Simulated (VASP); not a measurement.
# Li4CrO5 (P-1) in VASP: electric field gradients with r2SCAN

Aim: the electric field gradients of Li4CrO5 with r2SCAN.

Everything below comes from runs of VASP 6.6.1. Logs are shortened: lines on timing, memory, paths and dates and some standing lists are left out, and cuts for length are marked.

### 1 The cell of the first run

The typed cell holds 20 atoms: a = 4.995 Å, b = 5.116 Å, c = 7.566 Å, α = 106.33°, β = 102.92°, γ = 102.24°.

### 2 Electric field gradients, r2SCAN

File POSCAR:

```
Li4CrO5
1.0
    4.9945819684      0.0000000000      0.0000000000
   -1.0847594113      4.9995606855      0.0000000000
   -1.6918469813     -2.5440361913      6.9213964179
Li Cr O
8 2 10
Direct
    0.5870720000      0.1888450000      0.7064070000
    0.0000000000      0.0000000000      0.5000000000
    0.5000000000      0.0000000000      0.0000000000
    0.2080820000      0.3915630000      0.9035380000
    0.6824810000      0.3826460000      0.3897970000
    0.3175190000      0.6173540000      0.6102030000
    0.7919180000      0.6084370000      0.0964620000
    0.4129280000      0.8111550000      0.2935930000
    0.0921540000      0.2501150000      0.2183170000
    0.9078460000      0.7498850000      0.7816830000
    0.8754270000      0.1973270000      0.9776530000
    0.7846820000      0.0140130000      0.2455300000
    0.3183160000      0.1811270000      0.4132260000
    0.9457610000      0.4312260000      0.6599230000
    0.5868880000      0.6112090000      0.8419330000
    0.4131120000      0.3887910000      0.1580670000
    0.0542390000      0.5687740000      0.3400770000
    0.6816840000      0.8188730000      0.5867740000
    0.2153180000      0.9859870000      0.7544700000
    0.1245730000      0.8026730000      0.0223470000
```

File INCAR.step1:

```
SYSTEM = Li4CrO5
PREC = Accurate
ENCUT = 520
ISMEAR = -1
SIGMA = 0.02
LREAL = Auto
LASPH = .TRUE.
NELM = 100
NBANDS = 70
GGA = PE
ALGO = Normal
EDIFF = 1E-4
LWAVE = .TRUE.
LCHARG = .FALSE.
```

File INCAR.step2:

```
SYSTEM = Li4CrO5
PREC = Accurate
ENCUT = 520
EDIFF = 1E-8
ISMEAR = -1
SIGMA = 0.02
LREAL = Auto
LASPH = .TRUE.
NELM = 100
ALGO = Normal
ISIF = 2
LWAVE = .FALSE.
LCHARG = .FALSE.
METAGGA = R2SCAN
LMIXTAU = .TRUE.
LEFG = .TRUE.
NBANDS = 70
ISTART = 1
```

File KPOINTS:

```
regular mesh
0
G
  5 5 4
  0 0 0
```

Potentials or basis: VASP PAW PBE potentials, release 64 (Li_sv, Cr_pv, O).

On the command line:

```bash
> cat potpaw_PBE.64/Li_sv/POTCAR potpaw_PBE.64/Cr_pv/POTCAR potpaw_PBE.64/O/POTCAR > POTCAR
> cp INCAR.step1 INCAR
> mpirun -np 1 vasp_std > vasp.out
> cp INCAR.step2 INCAR
> mpirun -np 1 vasp_std > vasp.out
```

OUTCAR:

```text
SYSTEM = Li4CrO5
   PREC = Accurate
   ENCUT = 520
   EDIFF = 1E-8
   ISMEAR = -1
   LREAL = Auto
   LASPH = .TRUE.
   NELM = 100
   ISIF = 2
   METAGGA = R2SCAN
   ISTART = 1

 ion  position               nearest neighbor table
   1  0.587  0.189  0.706-  18 2.06  19 2.09  14 2.11  15 2.12  11 2.21  10 2.80
   2  0.000  0.000  0.500-  13 2.00  18 2.00  12 2.01  19 2.01   9 2.85  10 2.85
   3  0.500  0.000  0.000-  11 2.00  20 2.00  19 2.04  12 2.04  15 2.20  16 2.20   9 2.85  10 2.85

   4  0.208  0.392  0.904-  16 1.97  11 2.02  19 2.08  14 2.10  15 2.20  20 2.21   9 2.82  10 2.82
[... 5 lines left out ...]
   7  0.792  0.608  0.096-  15 1.97  20 2.02  12 2.08  17 2.10  16 2.20  11 2.21  10 2.82   9 2.82

   8  0.413  0.811  0.294-  13 2.06  12 2.09  17 2.11  16 2.12  20 2.21   9 2.80
   9  0.092  0.250  0.218-  17 1.70  11 1.81  13 1.81  16 1.82  12 1.83  20 2.41   5 2.76   5 2.79
                             8 2.80   4 2.82   7 2.82   6 2.84   2 2.85   3 2.85
  10  0.908  0.750  0.782-  14 1.70  20 1.81  18 1.81  15 1.82  19 1.83  11 2.41   6 2.76   6 2.79
                             1 2.80   7 2.82   4 2.82   5 2.84   2 2.85   3 2.85
  11  0.875  0.197  0.978-   9 1.81   3 2.00   4 2.02   7 2.21   1 2.21  10 2.41
  12  0.785  0.014  0.246-   9 1.83   2 2.01   3 2.04   7 2.08   8 2.09   5 2.12
  13  0.318  0.181  0.413-   9 1.81   5 1.96   2 2.00   8 2.06
  14  0.946  0.431  0.660-  10 1.70   6 2.06   5 2.08   4 2.10   1 2.11
  15  0.587  0.611  0.842-  10 1.82   6 1.97   7 1.97   1 2.12   3 2.20   4 2.20
  16  0.413  0.389  0.158-   9 1.82   5 1.97   4 1.97   8 2.12   3 2.20   7 2.20
  17  0.054  0.569  0.340-   9 1.70   5 2.06   6 2.08   7 2.10   8 2.11
  18  0.682  0.819  0.587-  10 1.81   6 1.96   2 2.00   1 2.06
  19  0.215  0.986  0.754-  10 1.83   2 2.01   3 2.04   4 2.08   1 2.09   6 2.12
  20  0.125  0.803  0.022-  10 1.81   3 2.00   7 2.02   4 2.21   8 2.21   9 2.41

  LATTYP: Found a triclinic cell.
 ALAT       =     4.9945819684
 B/A-ratio  =     1.5759249310
 C/A-ratio  =     1.5360013403
 COS(alpha) =     0.0199933286
 COS(beta)  =     0.2891119346
 COS(gamma) =     0.7723637108

  Lattice vectors:

 A1 = (  -4.9945819684,   0.0000000000,   0.0000000000)
 A2 = (  -6.0793413797,   4.9995606855,   0.0000000000)
 A3 = (  -2.2179755758,  -2.4555244942,  -6.9213964179)

Analysis of symmetry for initial positions (statically):
=====================================================================
 Subroutine PRICEL returns:
 Original cell was already a primitive cell.

 Routine SETGRP: Setting up the symmetry group for a
 triclinic supercell.

 Subroutine GETGRP returns: Found  2 space group operations
 (whereof  2 operations were pure point group operations)
 out of a pool of  2 trial point group operations.

The static configuration has the point symmetry S_2 .

Analysis of symmetry for dynamics (positions and initial velocities):
=====================================================================
 Subroutine PRICEL returns:
 Original cell was already a primitive cell.

 Routine SETGRP: Setting up the symmetry group for a
 triclinic supercell.

 Subroutine GETGRP returns: Found  2 space group operations
 (whereof  2 operations were pure point group operations)
 out of a pool of  2 trial point group operations.

The dynamic configuration has the point symmetry S_2 .

 Subroutine INISYM returns: Found  2 space group operations
 (whereof  2 operations are pure point group operations),
 and found     1 'primitive' translations

----------------------------------------------------------------------------------------

                                     Primitive cell

  volume of cell :     172.8322

  direct lattice vectors                    reciprocal lattice vectors
     4.994581968  0.000000000  0.000000000     0.200216956  0.043441262  0.064907797
    -1.084759411  4.999560685  0.000000000     0.000000000  0.200017574  0.073518683
    -1.691846981 -2.544036191  6.921396418     0.000000000  0.000000000  0.144479515

  length of vectors
     4.994581968  5.115888000  7.565724997     0.214911598  0.213100978  0.144479515

  position of ions in fractional coordinates (direct lattice)
     0.587072000  0.188845000  0.706407000
     0.000000000  0.000000000  0.500000000
     0.500000000  0.000000000  0.000000000
     0.208082000  0.391563000  0.903538000
     0.682481000  0.382646000  0.389797000
     0.317519000  0.617354000  0.610203000
[... 12 lines left out ...]
     0.215318000  0.985987000  0.754470000
[... 86 lines left out ...]
 SYSTEM =  Li4CrO5
   PREC   = accura    normal or accurate (medium, high low for compatibility)
   ISTART =      1    job   : 0-new  1-cont  2-samecut
   ICHARG =      0    charge: 1-file 2-atom 10-const
   ISPIN  =      1    spin polarized calculation?
   LNONCOLLINEAR =      F non collinear calculations
   LSORBIT =      F    spin-orbit coupling
   LASPH  =      T    aspherical Exc in radial PAW
   ENCUT  =  520.0 eV  38.22 Ry    6.18 a.u.   9.29  9.51 14.07*2*pi/ulx,y,z
   NELM   =    100;   NELMIN=  2; NELMDL=  0     # of ELM steps
   EDIFF  = 0.1E-07   stopping-criterion for ELM
   LREAL  =      T    real-space projection
   EDIFFG = 0.1E-06   stopping-criterion for IOM
   NSW    =      0    number of steps for IOM
   IBRION =     -1    ionic relax: 0-MD 1-quasi-New 2-CG
   NFREE  =      0    steps in history (QN), initial steepest desc. (CG)
   ISIF   =      2    stress and relaxation
   ISYM   =      2    0-nonsym 1-usesym 2-fastsym
   POTIM  = 0.5000    time-step for ionic-motion
   TEBEG  =    0.0;   TEEND  =   0.0 temperature during run
   PSTRESS=    0.0 pullay stress
   NELECT =     108.0000    total number of electrons
   NUPDOWN=      -1.0000    fix difference up-down
   EMIN   =  10.00;   EMAX   =-10.00  energy-range for DOS
   EFERMI =   0.00;   METHOD = LEGACY
   ISMEAR =    -1;   SIGMA  =   0.02  broadening in eV -4-tet -1-fermi 0-gaus
   EFERMI_NEDOS =   21; number of points for ismear=-14 and -15
   IALGO  =     38    algorithm
   IMIX   =      4    mixing-type and parameters
     AMIX     =   0.40;   BMIX     =  1.00
     AMIX_MAG =   1.60;   BMIX_MAG =  1.00
  volume/ion in A,a.u.               =       8.64        58.32
  Fermi-wavevector in a.u.,A,eV,Ry     =   1.399613  2.644884 26.652663  1.958915
  Thomas-Fermi vector in A             =   2.522655
   LORBIT       =      0    0 simple, 1 ext, 2 COOP (PROOUT), +10 PAW based schemes
   METAGGA = R2SCAN    functional components
   LHFCALC =     F    Hartree Fock is set to
   AEXX    =    0.0000 exact exchange contribution
   IVDW    =     0    specifies the selected vdW correction
   LEPSILON=     F    determine dielectric tensor
   LRPA    =     F    only Hartree local field effects (RPA)
 non-spin polarized calculation
  energy-cutoff  :      520.00
  volume of cell :      172.83
 maximum number of plane-waves:      4670
 NGX is ok and might be reduce to    40
   NGX = 19   NGY = 19   NGZ = 29

 number of electron     108.0000007 magnetization

 Free energy of the ion-electron system (eV)
  ---------------------------------------------------
  ext. energy  EPLUGINS =         0.00000000
  ---------------------------------------------------
  free energy    TOTEN  =      -150.38311994 eV

  energy without entropy =     -150.38311994  energy(sigma->0) =     -150.38311994

 E-fermi :   2.7301     XC(G=0): -11.2563

 val. band max:        2.1932042815   @ k =   0.0000   0.4000  -0.0000
 cond. band min:       3.5208130236   @ k =   0.4000   0.2000   0.5000
 fundamental gap:      1.3276087421
 Fermi energy:         2.7301206667

 k-point     1 :       0.0000    0.0000    0.0000
  band No.  band energies     occupation
      1     -43.9078      2.00000
      2     -43.8987      2.00000
      3     -43.8309      2.00000
      4     -43.8290      2.00000
      5     -43.8280      2.00000
      6     -43.8261      2.00000
[... 1645 lines left out ...]
     65       6.8424      0.00000
     66       6.9731      0.00000

 [... further k-points ...]

 [bands above 66 left out]

------------------------ aborting loop because EDIFF is reached ----------------------------------------

  FORCE on cell =-STRESS in cart. coord.  units (eV):
  Direction    XX          YY          ZZ          XY          YZ          ZX
  --------------------------------------------------------------------------------------
  -------------------------------------------------------------------------------------
  Total       -7.3500965     -6.8930758     -7.1392367     -0.3894799      0.5249484     -0.3132770
  in kB      -68.1363568    -63.8997150    -66.1816589     -3.6105300      4.8663403     -2.9041184
  external PRESSURE =     -66.0725769 kB  Pullay stress =       0.0000000 kB

 VOLUME and BASIS-vectors are now :
 -----------------------------------------------------------------------------
  energy-cutoff  :      520.00
  volume of cell :      172.83
      direct lattice vectors                 reciprocal lattice vectors
     4.994581968  0.000000000  0.000000000     0.200216956  0.043441262  0.064907797
    -1.084759411  4.999560685  0.000000000     0.000000000  0.200017574  0.073518683
    -1.691846981 -2.544036191  6.921396418     0.000000000  0.000000000  0.144479515

 POSITION                                       TOTAL-FORCE (eV/Angst)
 -----------------------------------------------------------------------------------
      1.53220     -0.85298      4.88932         0.021949     -0.007372      0.005461
     -0.84592     -1.27202      3.46070        -0.000000     -0.000000      0.000000
      2.49729      0.00000      0.00000        -0.000000     -0.000000      0.000000
     -0.91412     -0.34099      6.25374        -0.027635     -0.070847      0.005066
      2.33415      0.92140      2.69794        -0.077331     -0.006183      0.008690
     -0.11618      1.53412      4.22346         0.077331      0.006183     -0.008690
[... 12 lines left out ...]
     -1.27058      3.01010      5.22199        -0.317655     -0.321675      0.053453
     -0.28632      3.95616      0.15467        -0.191586      0.115539     -0.472241
 -----------------------------------------------------------------------------------
    total drift:                               -0.000000      0.000000      0.000000

  FREE ENERGIE OF THE ION-ELECTRON SYSTEM (eV)
  ---------------------------------------------------
  free  energy   TOTEN  =      -150.3831199424 eV

  energy  without entropy=     -150.3831199424  energy(sigma->0) =     -150.38311994

 Electric field gradients (V/A^2)
---------------------------------------------------------------------
 ion       V_xx      V_yy      V_zz      V_xy      V_xz      V_yz
---------------------------------------------------------------------
   1      -0.237    -0.003     0.240     0.337     0.298    -0.255
   2      -0.427     0.785    -0.357    -0.573    -0.216     0.689
   3      -0.267     0.290    -0.023     0.059    -0.062     0.226
   4       0.030     0.020    -0.050    -0.102    -0.021    -0.186
   5       0.112    -0.207     0.094    -0.098    -0.139     0.198
   6       0.112    -0.207     0.094    -0.098    -0.139     0.198
[... 12 lines left out ...]
  19      39.263    -8.638   -30.626    26.657   -34.274     4.803
  20     -16.666    -5.502    22.169   -36.698    27.909   -19.559
---------------------------------------------------------------------

 Electric field gradients after diagonalization (V/A^2)
 (convention: |V_zz| > |V_xx| > |V_yy|)
----------------------------------------------------------------------
 ion       V_xx      V_yy      V_zz     asymmetry (V_yy - V_xx)/ V_zz
----------------------------------------------------------------------
   1       0.417     0.231    -0.648       0.287
   2      -0.711    -0.611     1.322       0.075
   3      -0.309    -0.100     0.409       0.510
   4       0.201     0.029    -0.230       0.744
   5      -0.307    -0.019     0.325       0.886
   6      -0.307    -0.019     0.325       0.886
[... 12 lines left out ...]
  19     -50.379   -10.614    60.993       0.652
  20     -49.445    -8.056    57.501       0.720
----------------------------------------------------------------------

           NMR quadrupolar parameters

 Cq : quadrupolar parameter    Cq=e*Q*V_zz/h
 eta: asymmetry parameters     (V_yy - V_xx)/ V_zz
 Q  : nuclear electric quadrupole moment in mb (millibarn)
----------------------------------------------------------------------
 ion       Cq(MHz)       eta       Q (mb)
----------------------------------------------------------------------
   1      -0.002       0.287       1.000
   2       0.003       0.075       1.000
   3       0.001       0.510       1.000
   4      -0.001       0.744       1.000
   5       0.001       0.886       1.000
   6       0.001       0.886       1.000
[... 12 lines left out ...]
  19       0.147       0.652       1.000
  20       0.139       0.720       1.000
----------------------------------------------------------------------
```

It took 2.6 h on 1 thread of AMD EPYC 7R43 (Zen 3), shared host; peak memory 0.5 GiB.

What came out:

```
Free energy                             : -150.3831 eV
Largest force                           : 0.615 eV/Å
Band gap on the k mesh                  : 1.33 eV (least direct gap 1.38 eV)
Largest electric field gradient by atom : Li -0.6, +1.3, +0.4, -0.2, +0.3 (each value once); Cr +79.2; O +57.5, +61.0, +71.1, +50.4, +60.7 (each value once) V/Å²
```

Forces in eV/Å, atoms in the order of the input:
```
Li   0.022 -0.007  0.005
Li   0.000  0.000  0.000
Li   0.000  0.000  0.000
Li  -0.028 -0.071  0.005
Li  -0.077 -0.006  0.009
Li   0.077  0.006 -0.009
Li   0.028  0.071 -0.005
Li  -0.022  0.007 -0.005
Cr  -0.231  0.392  0.148
Cr   0.231 -0.392 -0.148
O    0.192 -0.116  0.472
O    0.318  0.322 -0.053
O   -0.212  0.228 -0.367
O   -0.271  0.462  0.303
O    0.420  0.239 -0.113
O   -0.420 -0.239  0.113
O    0.271 -0.462 -0.303
O    0.212 -0.228  0.367
O   -0.318 -0.322  0.053
O   -0.192  0.116 -0.472
```

Levels at points of the mesh, in eV from the valence-band top:
```csv
k point,band 52,band 53,band 54,band 55,band 56,band 57
"(0.00, 0.00, 0.00)",-0.50,-0.24,-0.15,1.39,1.45,1.62
"(0.00, 0.00, 0.50)",-0.51,-0.37,-0.35,1.35,1.47,1.58
```

Electric field gradients, principal values (V/Å²):
```csv
atom,least,middle,greatest (by size)
1 Li,0.231,0.417,-0.648
2 Li,-0.611,-0.711,1.322
3 Li,-0.100,-0.309,0.409
4 Li,0.029,0.201,-0.230
5 Li,-0.019,-0.307,0.325
6 Li,-0.019,-0.307,0.325
7 Li,0.029,0.201,-0.230
8 Li,0.231,0.417,-0.648
9 Cr,-35.766,-43.384,79.150
10 Cr,-35.766,-43.384,79.150
11 O,-8.056,-49.445,57.501
12 O,-10.614,-50.379,60.993
13 O,-16.729,-54.396,71.126
14 O,-24.308,-26.078,50.386
15 O,-13.707,-47.015,60.721
16 O,-13.707,-47.015,60.721
17 O,-24.308,-26.078,50.386
18 O,-16.729,-54.396,71.126
19 O,-10.614,-50.379,60.993
20 O,-8.056,-49.445,57.501
```

Caveat: the cutoff is under 1.25 times the usual one of these potentials, so pressure, stress and relaxed cells hold a basis-set (Pulay) error; without QUAD_EFG the Cq values of the log hold for a quadrupole moment of 1 mb, not for the nuclei; the PAW data sets were made with another functional, which shifts forces and pressure a little; an odd mesh through Γ misses points on the zone boundary, where band edges can lie.
